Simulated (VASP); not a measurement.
# MnPbO3 (Pm-3m) in VASP: single point with PBEsol+U

Aim: the single point of MnPbO3 with PBEsol+U.

Program: VASP 6.6.1. These are calculated values, not measurements. Logs are shortened: lines on timing, memory, paths and dates and some standing lists are left out, and cuts for length are marked.

## (1) The cell of the first run

The structure is cubic, space group Pm-3m (No. 221). The conventional cell has a = 3.915 Å, b = 3.915 Å, c = 3.915 Å, α = 90.00°, β = 90.00°, γ = 90.00°. Within 2.6 Å of Mn (site symmetry m-3m) lie 6 O at 1.96 Å. Within 3.6 Å of Pb (site symmetry m-3m) lie 12 O at 2.77 Å and 8 Mn at 3.39 Å. Within 2.6 Å of O (site symmetry 4/mmm) lie 2 Mn at 1.96 Å.

## (2) Single point, PBEsol+U, collinear spin, ferromagnetic start

INCAR

```
ALGO = Normal
EDIFF = 1E-6
ENCUT = 700
GGA = PS
GGA_COMPAT = F
ISIF = 2
ISMEAR = -1
ISPIN = 2
LASPH = T
LCHARG = F
LDAU = T
LDAUJ = 0 0 0
LDAUL = 2 -1 -1
LDAUPRINT = 1
LDAUTYPE = 2
LDAUU = 6 0 0
LMAXMIX = 4
LORBIT = 11
LREAL = F
LWAVE = F
MAGMOM = 4 0 0 0 0
NBANDS = 36
NELM = 200
PREC = Accurate
SIGMA = 0.1
```

KPOINTS

```
k-points
0
Gamma
  7 7 7
```

POSCAR

```
MnPbO3
1.0
    3.9146330000      0.0000000000      0.0000000000
    0.0000000000      3.9146330000      0.0000000000
    0.0000000000      0.0000000000      3.9146330000
Mn Pb O
1 1 3
Direct
    0.5000000000      0.5000000000      0.5000000000
    0.0000000000      0.0000000000      0.0000000000
    0.0000000000      0.5000000000      0.5000000000
    0.5000000000      0.0000000000      0.5000000000
    0.5000000000      0.5000000000      0.0000000000
```

Potentials or basis: VASP PAW PBE potentials, release 64 (Mn_sv, Pb_d, O).

On the command line:

```sh
$ cat potpaw_PBE.64/Mn_sv/POTCAR potpaw_PBE.64/Pb_d/POTCAR potpaw_PBE.64/O/POTCAR > POTCAR
$ mpirun -np 1 vasp_std > vasp.out
```

OUTCAR:

```text
EDIFF = 1E-6
   ENCUT = 700
   GGA = PS
   ISIF = 2
   ISMEAR = -1
   ISPIN = 2
   LASPH = T
   LORBIT = 11
   LREAL = F
   NELM = 200
   PREC = Accurate

 ion  position               nearest neighbor table
   1  0.500  0.500  0.500-   3 1.96   4 1.96   5 1.96   5 1.96   4 1.96   3 1.96   2 3.39   2 3.39
                             2 3.39   2 3.39   2 3.39   2 3.39   2 3.39   2 3.39
   2  0.000  0.000  0.000-   3 2.77   4 2.77   5 2.77   3 2.77   4 2.77   3 2.77   5 2.77   3 2.77
                             4 2.77   5 2.77   4 2.77   5 2.77   1 3.39   1 3.39   1 3.39   1 3.39
   3  0.000  0.500  0.500-   1 1.96   1 1.96   2 2.77   2 2.77   2 2.77   2 2.77
   4  0.500  0.000  0.500-   1 1.96   1 1.96   2 2.77   2 2.77   2 2.77   2 2.77
   5  0.500  0.500  0.000-   1 1.96   1 1.96   2 2.77   2 2.77   2 2.77   2 2.77

  LATTYP: Found a simple cubic cell.
 ALAT       =     3.9146330000

  Lattice vectors:

 A1 = (   3.9146330000,   0.0000000000,   0.0000000000)
 A2 = (   0.0000000000,   3.9146330000,   0.0000000000)
 A3 = (   0.0000000000,   0.0000000000,   3.9146330000)

Analysis of symmetry for initial positions (statically):
=====================================================================
 Subroutine PRICEL returns:
 Original cell was already a primitive cell.

 Routine SETGRP: Setting up the symmetry group for a
 simple cubic supercell.

 Subroutine GETGRP returns: Found 48 space group operations
 (whereof 48 operations were pure point group operations)
 out of a pool of 48 trial point group operations.

The static configuration has the point symmetry O_h .

Analysis of symmetry for dynamics (positions and initial velocities):
=====================================================================
 Subroutine PRICEL returns:
 Original cell was already a primitive cell.

 Routine SETGRP: Setting up the symmetry group for a
 simple cubic supercell.

 Subroutine GETGRP returns: Found 48 space group operations
 (whereof 48 operations were pure point group operations)
 out of a pool of 48 trial point group operations.

The dynamic configuration has the point symmetry O_h .

Analysis of structural, dynamic, and magnetic symmetry:
=====================================================================
 Subroutine PRICEL returns:
 Original cell was already a primitive cell.

 Routine SETGRP: Setting up the symmetry group for a
 simple cubic supercell.

 Subroutine GETGRP returns: Found 48 space group operations
 (whereof 48 operations were pure point group operations)
 out of a pool of 48 trial point group operations.

The overall configuration has the point symmetry O_h .

 Subroutine INISYM returns: Found 48 space group operations
 (whereof 48 operations are pure point group operations),
 and found     1 'primitive' translations

----------------------------------------------------------------------------------------

                                     Primitive cell

  volume of cell :      59.9892

  direct lattice vectors                    reciprocal lattice vectors
     3.914633000  0.000000000  0.000000000     0.255451788  0.000000000  0.000000000
     0.000000000  3.914633000  0.000000000     0.000000000  0.255451788  0.000000000
     0.000000000  0.000000000  3.914633000     0.000000000  0.000000000  0.255451788

  length of vectors
     3.914633000  3.914633000  3.914633000     0.255451788  0.255451788  0.255451788

  position of ions in fractional coordinates (direct lattice)
     0.500000000  0.500000000  0.500000000
     0.000000000  0.000000000  0.000000000
     0.000000000  0.500000000  0.500000000
     0.500000000  0.000000000  0.500000000
     0.500000000  0.500000000  0.000000000

  ion indices of the primitive-cell ions
   primitive index   ion index
                 1           1
                 2           2
                 3           3
                 4           4
                 5           5

----------------------------------------------------------------------------------------

 KPOINTS: k-points

Automatic generation of k-mesh.
 Grid dimensions read from file:
 generate k-points for:    7    7    7

 Generating k-lattice:

  Cartesian coordinates                     Fractional coordinates (reciprocal lattice)
     0.036493113  0.000000000  0.000000000     0.142857143  0.000000000  0.000000000
     0.000000000  0.036493113  0.000000000     0.000000000  0.142857143  0.000000000
     0.000000000  0.000000000  0.036493113     0.000000000  0.000000000  0.142857143

  Length of vectors
     0.036493113  0.036493113  0.036493113

  Shift w.r.t. Gamma in fractional coordinates (k-lattice)
     0.000000000  0.000000000  0.000000000

 Subroutine IBZKPT returns following result:
[... 42 lines left out ...]
   ENCUT  =  700.0 eV  51.45 Ry    7.17 a.u.   8.44  8.44  8.44*2*pi/ulx,y,z
   NELM   =    200;   NELMIN=  2; NELMDL= -5     # of ELM steps
   EDIFF  = 0.1E-05   stopping-criterion for ELM
   LREAL  =      F    real-space projection
   EDIFFG = 0.1E-04   stopping-criterion for IOM
   NSW    =      0    number of steps for IOM
   IBRION =     -1    ionic relax: 0-MD 1-quasi-New 2-CG
   NFREE  =      0    steps in history (QN), initial steepest desc. (CG)
   ISIF   =      2    stress and relaxation
   ISYM   =      2    0-nonsym 1-usesym 2-fastsym
   POTIM  = 0.5000    time-step for ionic-motion
   TEBEG  =    0.0;   TEEND  =   0.0 temperature during run
   PSTRESS=    0.0 pullay stress
   NELECT =      47.0000    total number of electrons
   NUPDOWN=      -1.0000    fix difference up-down
   EMIN   =  10.00;   EMAX   =-10.00  energy-range for DOS
   EFERMI =   0.00;   METHOD = LEGACY
   ISMEAR =    -1;   SIGMA  =   0.10  broadening in eV -4-tet -1-fermi 0-gaus
   EFERMI_NEDOS =   21; number of points for ismear=-14 and -15
   IALGO  =     38    algorithm
   IMIX   =      4    mixing-type and parameters
     AMIX     =   0.40;   BMIX     =  1.00
     AMIX_MAG =   1.60;   BMIX_MAG =  1.00
  volume/ion in A,a.u.               =      12.00        80.97
  Fermi-wavevector in a.u.,A,eV,Ry     =   1.509210  2.851994 30.990200  2.277715
  Thomas-Fermi vector in A             =   2.619562
   LORBIT       =     11    0 simple, 1 ext, 2 COOP (PROOUT), +10 PAW based schemes
 LDA+U is selected, type is set to LDAUTYPE =  2
   angular momentum for each species LDAUL =     2   -1   -1
   U (eV)           for each species LDAUU =   6.0  0.0  0.0
   J (eV)           for each species LDAUJ =   0.0  0.0  0.0
   GGA     = PS    functional components
   LHFCALC =     F    Hartree Fock is set to
   AEXX    =    0.0000 exact exchange contribution
   IVDW    =     0    specifies the selected vdW correction
   LEPSILON=     F    determine dielectric tensor
   LRPA    =     F    only Hartree local field effects (RPA)
 spin polarized calculation
  energy-cutoff  :      700.00
  volume of cell :       59.99
 maximum number of plane-waves:      2534
 NGX is ok and might be reduce to    36
   NGX = 17   NGY = 17   NGZ = 17

atom =   1  type =  1  l = 2

 onsite density matrix

spin component  1

  0.9368 -0.0000  0.0000 -0.0000 -0.0000
 -0.0000  0.9368  0.0000 -0.0000 -0.0000
  0.0000  0.0000  0.6060  0.0000 -0.0000
 -0.0000 -0.0000  0.0000  0.9368  0.0000
 -0.0000 -0.0000 -0.0000  0.0000  0.6060

spin component  2

  0.0508  0.0000 -0.0000  0.0000  0.0000
  0.0000  0.0508  0.0000  0.0000  0.0000
 -0.0000  0.0000  0.1475  0.0000  0.0000
  0.0000  0.0000  0.0000  0.0508 -0.0000
  0.0000  0.0000  0.0000 -0.0000  0.1475

 occupancies and eigenvectors

  o =  0.0508  v =  0.0000  0.0000  0.0000  0.0000  0.0000  0.0112 -0.9999 -0.0000  0.0014  0.0000      0.0000  0.0000  0.0000  0.0000  0.0000  0.0000  0.0000  0.0000  0.0000  0.0000
  o =  0.0508  v =  0.0000  0.0000  0.0000  0.0000  0.0000  0.9999  0.0112  0.0000 -0.0130 -0.0000      0.0000  0.0000  0.0000  0.0000  0.0000  0.0000  0.0000  0.0000  0.0000  0.0000
  o =  0.0508  v =  0.0000  0.0000  0.0000  0.0000  0.0000 -0.0130 -0.0016 -0.0000 -0.9999 -0.0000      0.0000  0.0000  0.0000  0.0000  0.0000  0.0000  0.0000  0.0000  0.0000  0.0000
  o =  0.1475  v =  0.0000  0.0000  0.0000  0.0000  0.0000  0.0000  0.0000 -0.9801 -0.0000  0.1983      0.0000  0.0000  0.0000  0.0000  0.0000  0.0000  0.0000  0.0000  0.0000  0.0000
  o =  0.1475  v =  0.0000  0.0000  0.0000  0.0000  0.0000 -0.0000 -0.0000 -0.1983  0.0000 -0.9801      0.0000  0.0000  0.0000  0.0000  0.0000  0.0000  0.0000  0.0000  0.0000  0.0000
  o =  0.6060  v =  0.0000  0.0000  0.0456 -0.0000  0.9990  0.0000  0.0000  0.0000  0.0000  0.0000      0.0000  0.0000  0.0000  0.0000  0.0000  0.0000  0.0000  0.0000  0.0000  0.0000
  o =  0.6060  v =  0.0000 -0.0000 -0.9990 -0.0000  0.0456  0.0000  0.0000  0.0000  0.0000  0.0000      0.0000  0.0000  0.0000  0.0000  0.0000  0.0000  0.0000  0.0000  0.0000  0.0000
  o =  0.9368  v =  0.0000 -0.0091  0.0000 -1.0000  0.0000  0.0000  0.0000  0.0000  0.0000  0.0000      0.0000  0.0000  0.0000  0.0000  0.0000  0.0000  0.0000  0.0000  0.0000  0.0000
  o =  0.9368  v =  1.0000  0.0000  0.0000  0.0000  0.0000  0.0000  0.0000  0.0000  0.0000  0.0000      0.0000  0.0000  0.0000  0.0000  0.0000  0.0000  0.0000  0.0000  0.0000  0.0000
  o =  0.9368  v =  0.0000  1.0000 -0.0000 -0.0091 -0.0000  0.0000  0.0000  0.0000  0.0000  0.0000      0.0000  0.0000  0.0000  0.0000  0.0000  0.0000  0.0000  0.0000  0.0000  0.0000

 number of electron      47.0000004 magnetization       3.0481073

 Free energy of the ion-electron system (eV)
  ---------------------------------------------------
  ext. energy  EPLUGINS =         0.00000000
  ---------------------------------------------------
  free energy    TOTEN  =       -32.68157043 eV

  energy without entropy =      -32.61861096  energy(sigma->0) =      -32.65009069

 E-fermi :   6.3767     XC(G=0): -11.9579

 val. band max:        6.3739716132   @ k =   0.4286   0.0000   0.0000
 cond. band min:       6.4848053758   @ k =   0.4286   0.1429   0.1429
 fundamental gap:      0.1108337626
 Fermi energy:         6.3766980489

 spin component 1

 k-point     1 :       0.0000    0.0000    0.0000
  band No.  band energies     occupation
      1     -75.1172      1.00000
      2     -43.9170      1.00000
      3     -43.9170      1.00000
      4     -43.9170      1.00000
      5     -11.7067      1.00000
      6     -10.2335      1.00000
[... 749 lines left out ...]
     34      21.1230      0.00000
     35      23.8946      0.00000
 Fermi energy:         6.3766980489

 spin component 2

 k-point     1 :       0.0000    0.0000    0.0000
  band No.  band energies     occupation
      1     -71.0439      1.00000
      2     -39.9233      1.00000
      3     -39.9233      1.00000
      4     -39.9233      1.00000
      5     -11.9150      1.00000
      6     -10.3811      1.00000
[... 749 lines left out ...]
     34      21.3031      0.00000
     35      24.0434      0.00000
 [bands above 35 left out]

------------------------ aborting loop because EDIFF is reached ----------------------------------------

  FORCE on cell =-STRESS in cart. coord.  units (eV):
  Direction    XX          YY          ZZ          XY          YZ          ZX
  --------------------------------------------------------------------------------------
  -------------------------------------------------------------------------------------
  Total       -2.0717083     -2.0717083     -2.0717083      0.0000000     -0.0000000      0.0000000
  in kB      -55.3306829    -55.3306829    -55.3306829      0.0000000     -0.0000000      0.0000000
  external PRESSURE =     -55.3306829 kB  Pullay stress =       0.0000000 kB

 VOLUME and BASIS-vectors are now :
 -----------------------------------------------------------------------------
  energy-cutoff  :      700.00
  volume of cell :       59.99
      direct lattice vectors                 reciprocal lattice vectors
     3.914633000  0.000000000  0.000000000     0.255451788  0.000000000  0.000000000
     0.000000000  3.914633000  0.000000000     0.000000000  0.255451788  0.000000000
     0.000000000  0.000000000  3.914633000     0.000000000  0.000000000  0.255451788

 POSITION                                       TOTAL-FORCE (eV/Angst)
 -----------------------------------------------------------------------------------
      1.95732      1.95732      1.95732         0.000000      0.000000      0.000000
      0.00000      0.00000      0.00000         0.000000      0.000000      0.000000
      0.00000      1.95732      1.95732         0.000000      0.000000      0.000000
      1.95732      0.00000      1.95732         0.000000      0.000000      0.000000
      1.95732      1.95732      0.00000         0.000000      0.000000      0.000000
 -----------------------------------------------------------------------------------
    total drift:                                0.000000      0.000000      0.000000

  FREE ENERGIE OF THE ION-ELECTRON SYSTEM (eV)
  ---------------------------------------------------
  free  energy   TOTEN  =       -32.6815704290 eV

  energy  without entropy=      -32.6186109608  energy(sigma->0) =      -32.65009069

 total charge

# of ion       s       p       d       tot
------------------------------------------
    1        2.178   6.079   4.446  12.703
    2        1.469   0.373   9.865  11.707
    3        1.566   3.383   0.000   4.949
    4        1.566   3.383   0.000   4.949
    5        1.566   3.383   0.000   4.949
--------------------------------------------------
tot          8.345  16.602  14.311  39.257

 magnetization (x)

# of ion       s       p       d       tot
------------------------------------------
    1        0.015   0.009   3.563   3.587
    2       -0.059   0.019  -0.000  -0.041
    3        0.001  -0.188   0.000  -0.186
    4        0.001  -0.188   0.000  -0.186
    5        0.001  -0.188   0.000  -0.186
--------------------------------------------------
tot         -0.040  -0.535   3.562   2.987
```

Wall time 1.7 min (1 thread of Intel Xeon Platinum 8488C (Sapphire Rapids), shared host); peak memory 0.3 GiB.

What came out:

* Free energy: -32.6816 eV
* Pressure: -5.5 GPa
* Net moment: 3.05 μB per cell
* Site moments: Mn +3.59; Pb -0.04; O -0.19 μB
* Valence electrons inside the program's atomic spheres: Mn 12.70; Pb 11.71; O 4.95

Levels at points of the mesh, in eV from the Fermi level:
Spin up:
```tsv
k point	band 23	band 24	band 25	band 26	band 27	band 28
(0.00, 0.00, 0.00)	-1.26	-1.26	-0.94	-0.94	-0.94	7.91
```
Spin down:
```tsv
k point	band 19	band 20	band 21	band 22	band 23	band 24	band 25	band 26
(0.00, 0.00, 0.00)	-1.44	-1.31	-1.31	-1.31	3.32	3.32	3.32	4.01
```

Eigenvalues of the final occupation matrices:
```
    site  spin  trace               eigenvalues
site 1 d     1   4.02  0.61 0.61 0.94 0.94 0.94
site 1 d     2   0.45  0.05 0.05 0.05 0.15 0.15
```

Caveat: the cell stands under tension; the PAW data sets were made with another functional, which shifts forces and pressure a little; spin-orbit coupling is left out, which moves the levels of the heavy elements; a cell with one magnetic atom can't hold antiferromagnetic order, which such compounds often take.
